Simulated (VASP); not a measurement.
# Native point defects of HfB2, part 2 of 6

Which native defect is cheapest in HfB2, and how does that change with the growth condition? The start is a cell from a database of measured crystal structures.

VASP 6.6.1, plane waves and PAW; the level of theory is named at each step.

So far. Step 2 (Relaxing the host crystal): The run ended after 5 ionic steps, 0.032 eV below its first step, once forces and stress met EDIFFG = -0.02.

**3. The perfect supercell**

Level of this step: LDA; plane waves and PAW (Hf, B) (VASP).

System of this step: HfB2. The cell holds 54 atoms: 18 Hf and 36 B. Cell: a = 9.314 Å, b = 9.314 Å, c = 6.867 Å, α = 90.0°, β = 90.0°, γ = 120.0°. It derives from HfB2.

The same cell, mesh and cutoff without the defect give the energy to subtract and, in a gapped host, the band edges to count from, so that most errors cancel.

INCAR reads:

```
SYSTEM = HfB2
PREC = Normal
ENCUT = 320
EDIFF = 1E-05
NELM = 120
ISMEAR = 1
SIGMA = 0.2
LREAL = Auto
ALGO = Fast
GGA = CA
NBANDS = 128
LASPH = .TRUE.
LORBIT = 11
LWAVE = .FALSE.
LCHARG = .FALSE.
KPAR = 4
NCORE = 2
```

POSCAR reads:

```
HfB2
1.0
    9.3136579155      0.0000000000      0.0000000000
   -4.6568289576      8.0658643569      0.0000000000
    0.0000000000      0.0000000000      6.8667089376
Hf B
18 36
Direct
    0.0000000000      0.0000000000      0.0000000000
    0.0000000000      0.0000000000      0.5000000000
    0.0000000000      0.3333333333      0.0000000000
    0.0000000000      0.3333333333      0.5000000000
    0.0000000000      0.6666666667      0.0000000000
    0.0000000000      0.6666666667      0.5000000000
    0.3333333333      0.0000000000      0.0000000000
    0.3333333333      0.0000000000      0.5000000000
    0.3333333333      0.3333333333      0.0000000000
    0.3333333333      0.3333333333      0.5000000000
    0.3333333333      0.6666666667      0.0000000000
    0.3333333333      0.6666666667      0.5000000000
    0.6666666667      0.0000000000      0.0000000000
    0.6666666667      0.0000000000      0.5000000000
    0.6666666667      0.3333333333      0.0000000000
    0.6666666667      0.3333333333      0.5000000000
    0.6666666667      0.6666666667      0.0000000000
    0.6666666667      0.6666666667      0.5000000000
    0.2222222222      0.1111111111      0.2500000000
    0.2222222222      0.1111111111      0.7500000000
    0.2222222222      0.4444444444      0.2500000000
    0.2222222222      0.4444444444      0.7500000000
    0.2222222222      0.7777777778      0.2500000000
    0.2222222222      0.7777777778      0.7500000000
    0.5555555556      0.1111111111      0.2500000000
    0.5555555556      0.1111111111      0.7500000000
    0.5555555556      0.4444444444      0.2500000000
    0.5555555556      0.4444444444      0.7500000000
    0.5555555556      0.7777777778      0.2500000000
    0.5555555556      0.7777777778      0.7500000000
    0.8888888889      0.1111111111      0.2500000000
    0.8888888889      0.1111111111      0.7500000000
    0.8888888889      0.4444444444      0.2500000000
    0.8888888889      0.4444444444      0.7500000000
    0.8888888889      0.7777777778      0.2500000000
    0.8888888889      0.7777777778      0.7500000000
    0.1111111111      0.2222222222      0.2500000000
    0.1111111111      0.2222222222      0.7500000000
    0.1111111111      0.5555555556      0.2500000000
    0.1111111111      0.5555555556      0.7500000000
    0.1111111111      0.8888888889      0.2500000000
    0.1111111111      0.8888888889      0.7500000000
    0.4444444444      0.2222222222      0.2500000000
    0.4444444444      0.2222222222      0.7500000000
    0.4444444444      0.5555555556      0.2500000000
    0.4444444444      0.5555555556      0.7500000000
    0.4444444444      0.8888888889      0.2500000000
    0.4444444444      0.8888888889      0.7500000000
    0.7777777778      0.2222222222      0.2500000000
    0.7777777778      0.2222222222      0.7500000000
    0.7777777778      0.5555555556      0.2500000000
    0.7777777778      0.5555555556      0.7500000000
    0.7777777778      0.8888888889      0.2500000000
    0.7777777778      0.8888888889      0.7500000000
```

KPOINTS reads:

```
Automatic mesh
0
Gamma
3 3 4
0 0 0
```

PAW data sets: Hf and B (LDA family, release 64).

Run with:

```sh
mpirun -np 8 vasp_std
```

The program printed:

```text
[banner, memory and clock lines left out]
running    8 mpi-ranks, on    1 nodes
 distrk:  each k-point on    2 cores,    4 groups
 distr:  one band on    2 cores,    1 groups

 POSCAR found type information on POSCAR HfB
 POSCAR found :  2 types and      54 ions
 LDA part: xc-table for (Slater(with rela. corr.)+CA(PZ))
 , standard interpolation
 POSCAR, INCAR and KPOINTS ok, starting setup
 FFT: planning ... GRIDC
 FFT: planning ... GRID_SOFT
 FFT: planning ... GRID
 WAVECAR not read
 entering main loop
       N       E                     dE             d eps       ncg     rms          rms(c)
DAV:   1     0.143599303698E+03    0.14360E+03   -0.57415E+04  2304   0.840E+02
DAV:   2    -0.534581833676E+03   -0.67818E+03   -0.64806E+03  2960   0.179E+02
DAV:   3    -0.567775755276E+03   -0.33194E+02   -0.32596E+02  2904   0.385E+01
DAV:   4    -0.568339879472E+03   -0.56412E+00   -0.56045E+00  2848   0.523E+00
DAV:   5    -0.568353478408E+03   -0.13599E-01   -0.13566E-01  2808   0.704E-01    0.942E+01
RMM:   6    -0.524996125703E+03    0.43357E+02   -0.94733E+01  2456   0.163E+01    0.533E+01
RMM:   7    -0.524838529936E+03    0.15760E+00   -0.94285E+01  2542   0.154E+01    0.722E+00
RMM:   8    -0.522322681131E+03    0.25158E+01   -0.21527E+01  2374   0.862E+00    0.615E+00
RMM:   9    -0.522167275129E+03    0.15541E+00   -0.11179E+00  2605   0.277E+00    0.102E+00
RMM:  10    -0.522185415749E+03   -0.18141E-01   -0.26529E-01  2707   0.936E-01    0.900E-01
RMM:  11    -0.522183837718E+03    0.15780E-02   -0.33771E-02  2752   0.356E-01    0.656E-01
RMM:  12    -0.522180634069E+03    0.32036E-02   -0.11593E-02  2743   0.194E-01    0.188E-01
RMM:  13    -0.522180092769E+03    0.54130E-03   -0.10305E-02  2701   0.169E-01    0.941E-02
RMM:  14    -0.522180180119E+03   -0.87349E-04   -0.11235E-03  2815   0.712E-02    0.122E-01
RMM:  15    -0.522180300493E+03   -0.12037E-03   -0.42255E-04  2765   0.337E-02    0.201E-01
RMM:  16    -0.522180063942E+03    0.23655E-03   -0.24872E-04  2654   0.313E-02    0.913E-02
RMM:  17    -0.522180009153E+03    0.54789E-04   -0.37643E-04  2691   0.327E-02    0.891E-03
RMM:  18    -0.522180013835E+03   -0.46818E-05   -0.61354E-05  2512   0.147E-02
   1 F= -.52218001E+03 E0= -.52217422E+03  d E =-.173780E-01
```

The job ended after 45 s (8 MPI ranks of Intel Xeon 6975P-C (Granite Rapids), shared host; peak memory 1.7 GiB; 4.7 min of CPU time).

Parts of OUTCAR (step 3):

```text
  LATTYP: Found a hexagonal cell.
 ALAT       =     9.3136579155
 C/A-ratio  =     0.7372730457

The static configuration has the point symmetry D_6h.

 Found      9 irreducible k-points:

   k-points           NKPTS =      9   k-points in BZ     NKDIM =      9   number of bands    NBANDS=    128

   dimension x,y,z NGX =    42 NGY =   42 NGZ =   30
   dimension x,y,z NGXF=    84 NGYF=   84 NGZF=   60

   ENCUT  =  320.0 eV  23.52 Ry    4.85 a.u.  13.58 13.58 10.02*2*pi/ulx,y,z

   NELECT =     180.0000    total number of electrons

 E-fermi :   8.2940

 k-point     1 :       0.0000    0.0000    0.0000
  band No.  band energies     occupation
    ...
     85       5.8572      2.00000
     86       5.8572      2.00000
     87       5.8572      2.00000
     88       7.1030      2.00000
     89       7.1032      2.00000
     90       8.5852     -0.05910
     91       8.5853     -0.05908
     92       9.2885     -0.00000
     93       9.2885     -0.00000
     94      10.0782     -0.00000
    ...

 k-point     2 :       0.3333    0.0000    0.0000
  band No.  band energies     occupation
    ...
     86       6.7794      2.00000
     87       6.8092      2.00000
     88       7.0871      2.00000
     89       7.0871      2.00000
     90       8.2823      1.09830
     91       8.4322      0.08651
     92       8.4322      0.08643
     93       9.0318     -0.00000
     94       9.0318     -0.00000
     95       9.6836     -0.00000
    ...

  Total       -2.2682707     -2.2682707     -1.7857036     -0.0000000     -0.0000000      0.0000000
  in kB       -7.0450751     -7.0450751     -5.5462587     -0.0000000     -0.0000000      0.0000000
  external PRESSURE =      -6.5454696 kB  Pullay stress =       0.0000000 kB

  energy-cutoff  :      320.00
  volume of cell :      515.85
      direct lattice vectors                 reciprocal lattice vectors
     9.313657916  0.000000000  0.000000000     0.107369200  0.061989637  0.000000000
    -4.656828958  8.065864357  0.000000000     0.000000000  0.123979273  0.000000000
     0.000000000  0.000000000  6.866708938     0.000000000  0.000000000  0.145630171

 POSITION                                       TOTAL-FORCE (eV/Angst)
 -----------------------------------------------------------------------------------
      0.00000      0.00000      0.00000        -0.000000      0.000000     -0.000000
      0.00000      0.00000      3.43335        -0.000000      0.000000      0.000000
     -1.55228      2.68862      0.00000        -0.000000      0.000000      0.000000
     -1.55228      2.68862      3.43335        -0.000000      0.000000     -0.000000
     -3.10455      5.37724      0.00000        -0.000000      0.000000      0.000000
     -3.10455      5.37724      3.43335        -0.000000      0.000000     -0.000000
      3.10455      0.00000      0.00000        -0.000000      0.000000     -0.000000
      3.10455      0.00000      3.43335        -0.000000      0.000000      0.000000
      1.55228      2.68862      0.00000        -0.000000      0.000000     -0.000000
      1.55228      2.68862      3.43335        -0.000000      0.000000     -0.000000
     -0.00000      5.37724      0.00000        -0.000000      0.000000      0.000000
     -0.00000      5.37724      3.43335        -0.000000      0.000000      0.000000
      6.20911      0.00000      0.00000        -0.000000      0.000000     -0.000000
      6.20911      0.00000      3.43335        -0.000000      0.000000     -0.000000
      4.65683      2.68862      0.00000        -0.000000      0.000000     -0.000000
      4.65683      2.68862      3.43335        -0.000000      0.000000     -0.000000
      3.10455      5.37724      0.00000        -0.000000      0.000000     -0.000000
      3.10455      5.37724      3.43335        -0.000000      0.000000     -0.000000
      1.55228      0.89621      1.71668        -0.000000      0.000000      0.000000
      1.55228      0.89621      5.15003        -0.000000      0.000000      0.000000
      0.00000      3.58483      1.71668        -0.000000      0.000000      0.000000
      0.00000      3.58483      5.15003        -0.000000      0.000000     -0.000000
     -1.55228      6.27345      1.71668        -0.000000      0.000000     -0.000000
     -1.55228      6.27345      5.15003        -0.000000      0.000000     -0.000000
      4.65683      0.89621      1.71668        -0.000000      0.000000      0.000000
      4.65683      0.89621      5.15003        -0.000000      0.000000      0.000000
      3.10455      3.58483      1.71668         0.000000      0.000000      0.000000
      3.10455      3.58483      5.15003        -0.000000      0.000000     -0.000000
      1.55228      6.27345      1.71668        -0.000000      0.000000     -0.000000
      1.55228      6.27345      5.15003        -0.000000      0.000000     -0.000000
      7.76138      0.89621      1.71668        -0.000000      0.000000      0.000000
      7.76138      0.89621      5.15003        -0.000000      0.000000      0.000000
      6.20911      3.58483      1.71668        -0.000000      0.000000      0.000000
      6.20911      3.58483      5.15003        -0.000000      0.000000      0.000000
      4.65683      6.27345      1.71668        -0.000000      0.000000     -0.000000
      4.65683      6.27345      5.15003        -0.000000      0.000000     -0.000000
      0.00000      1.79241      1.71668         0.000000     -0.000000      0.000000
      0.00000      1.79241      5.15003         0.000000     -0.000000     -0.000000
[...]
-----------------------------------------------------------------------------------
    total drift:                               -0.000000      0.000000      0.000000

  FREE ENERGIE OF THE ION-ELECTRON SYSTEM (eV)
  ---------------------------------------------------
  free  energy   TOTEN  =      -522.1800138347 eV

  energy  without entropy=     -522.1626357940  energy(sigma->0) =     -522.17422115

 total charge
# of ion       s       p       d       tot
------------------------------------------
    1        0.485   0.759   2.646   3.890
    2        0.485   0.759   2.646   3.890
    3        0.485   0.759   2.646   3.890
    4        0.485   0.759   2.646   3.890
    5        0.485   0.759   2.646   3.890
    6        0.485   0.759   2.646   3.890
    7        0.485   0.759   2.646   3.890
    8        0.485   0.759   2.646   3.890
    9        0.485   0.759   2.646   3.890
   10        0.485   0.759   2.646   3.890
   11        0.485   0.759   2.646   3.890
   12        0.485   0.759   2.646   3.890
   13        0.485   0.759   2.646   3.890
   14        0.485   0.759   2.646   3.890
   15        0.485   0.759   2.646   3.890
   16        0.485   0.759   2.646   3.890
   17        0.485   0.759   2.646   3.890
   18        0.485   0.759   2.646   3.890
   19        0.672   1.325   0.000   1.997
   20        0.672   1.325   0.000   1.997
   21        0.672   1.325   0.000   1.997
   22        0.672   1.325   0.000   1.997
   23        0.672   1.325   0.000   1.997
   24        0.672   1.325   0.000   1.997
   25        0.672   1.325   0.000   1.997
   26        0.672   1.325   0.000   1.997
   27        0.672   1.325   0.000   1.997
   28        0.672   1.325   0.000   1.997
   29        0.672   1.325   0.000   1.997
   30        0.672   1.325   0.000   1.997
   31        0.672   1.325   0.000   1.997
   32        0.672   1.325   0.000   1.997
   33        0.672   1.325   0.000   1.997
   34        0.672   1.325   0.000   1.997
   35        0.672   1.325   0.000   1.997
   36        0.672   1.325   0.000   1.997
   37        0.672   1.325   0.000   1.997
[...]
--------------------------------------------------
tot         32.921  61.362  47.627 141.910

[... 1 part as in an earlier step ...]

[... 7 further parts left out ...]
```

This step gave:

| Property | Result |
| --- | --- |
| electronic cycles | 18 |
| electrons | 180 |
| free energy (TOTEN) | -522.1800 eV |
| energy at zero smearing | -522.1742 eV |
| Fermi energy | 8.294 eV |

The host is treated as a metal, as its relaxation found a gap under 0.3 eV or none, and only the neutral defect is run.

[end of part 2 of 6]

[Lines on the potential files, build, host, timing and source positions are cut from VASP's logs without a mark.]

[Logs are printed without paths, hosts, clocks, repeated set-up lines and the standing remarks that a program may print on its own settings, such as how far it seeks lower states.]

[Hosts, paths, dates, database ids (printed as entryN), source tags and the programs' standing remarks are cut or masked in the printed files.]

[In band tables of VASP the shares of atoms and orbitals are scaled to a sum of 1 inside the atoms' spheres.]

[Runs that stopped without an error message from VASP are left out.]
